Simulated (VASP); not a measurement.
Input of a VASP 6.6.1 run:

Contents of INCAR:

```
SYSTEM = Sn2H7N4F4
PREC = Accurate
ENCUT = 520
EDIFF = 1E-6
ISMEAR = -1
SIGMA = 0.05
LREAL = Auto
LASPH = .True.
NELM = 80
ALGO = Normal
ISIF = 2
LWAVE = .False.
LCHARG = .False.
GGA = PE
NBANDS = 56
```

KPOINTS

```
Automatic mesh
0
Gamma
  2 3 3
  0 0 0
```

File POSCAR:

```
Sn2H7N4F4
1.0
    0.0000000000      6.4971800000      0.0000000000
    5.3463170000     -1.6242950000      0.0000000000
    1.3651020000      0.0000000000     -4.8522960000
Sn F N H
2 4 4 7
Direct
    0.0007029060     -0.0056172638      0.0064703390
    0.5001159364     -0.0037879450      0.0016464371
    0.4588593211      0.7567791588      0.7488075748
    0.0574938864      0.2393063628      0.2539981073
    0.9225935722      0.7555317879      0.7529258314
    0.5664559524      0.2443357179      0.2463118491
    0.3054062833      0.2206400904      0.7650227851
    0.1981915514      0.7818254588      0.2162118717
    0.8080873754      0.2212523793      0.7736972353
    0.6943564288      0.7749729589      0.2394963127
    0.2993861329      0.2078450002      0.5650586856
    0.3530655081      0.4146322916      0.7649665231
    0.1484990133      0.5824901384      0.2466079975
    0.8107191436      0.2204028244      0.5700208726
    0.6928602638      0.7753609096      0.4435879427
    0.8561904211      0.4128180410      0.7824176431
    0.6470076143      0.5841783246      0.2288689725
```

Potentials or basis: VASP PAW PBE potentials, release 64 (Sn_d, F, N, H).

Launch:

```console
$ cat potpaw_PBE.64/Sn_d/POTCAR potpaw_PBE.64/F/POTCAR potpaw_PBE.64/N/POTCAR potpaw_PBE.64/H/POTCAR > POTCAR
$ mpirun -np 1 vasp_std > vasp.out
```

**Question.** What does it give for the pressure?

**Answer.** 2.1 GPa.

**Question.** Estimate the band gap on the k mesh.

**Answer.** None (metal or under the smearing width).

**Question.** What does it give for the largest force?

**Answer.** 0.112 eV/Å.

Forces in eV/Å, atoms in the order of the input:
```
Sn  -0.008 -0.005  0.009
Sn  -0.007  0.005 -0.001
F   -0.094  0.004  0.061
F    0.093  0.002 -0.059
F   -0.090 -0.003  0.058
F    0.093 -0.003 -0.050
N    0.017 -0.009  0.023
N   -0.007  0.004 -0.004
N    0.014  0.010  0.026
N    0.000 -0.006 -0.038
H   -0.004  0.004 -0.010
H    0.007  0.002 -0.007
H   -0.014 -0.002 -0.011
H   -0.006 -0.003 -0.012
H    0.003  0.002  0.009
H    0.014 -0.003 -0.006
H   -0.013 -0.001  0.012
```

Caveat: the k mesh is coarse (spacing up to 0.51 Å⁻¹), so the values aren't converged; an odd number of electrons without spin polarisation forces a metal; a magnetic or distorted state may lie lower.

Time and hardware: the PBE single point behind this (17 atoms in its input) took 5.3 min of wall time on one MPI rank of Intel Xeon Platinum 8375C (Ice Lake). The host was shared with other jobs, which can slow a run.
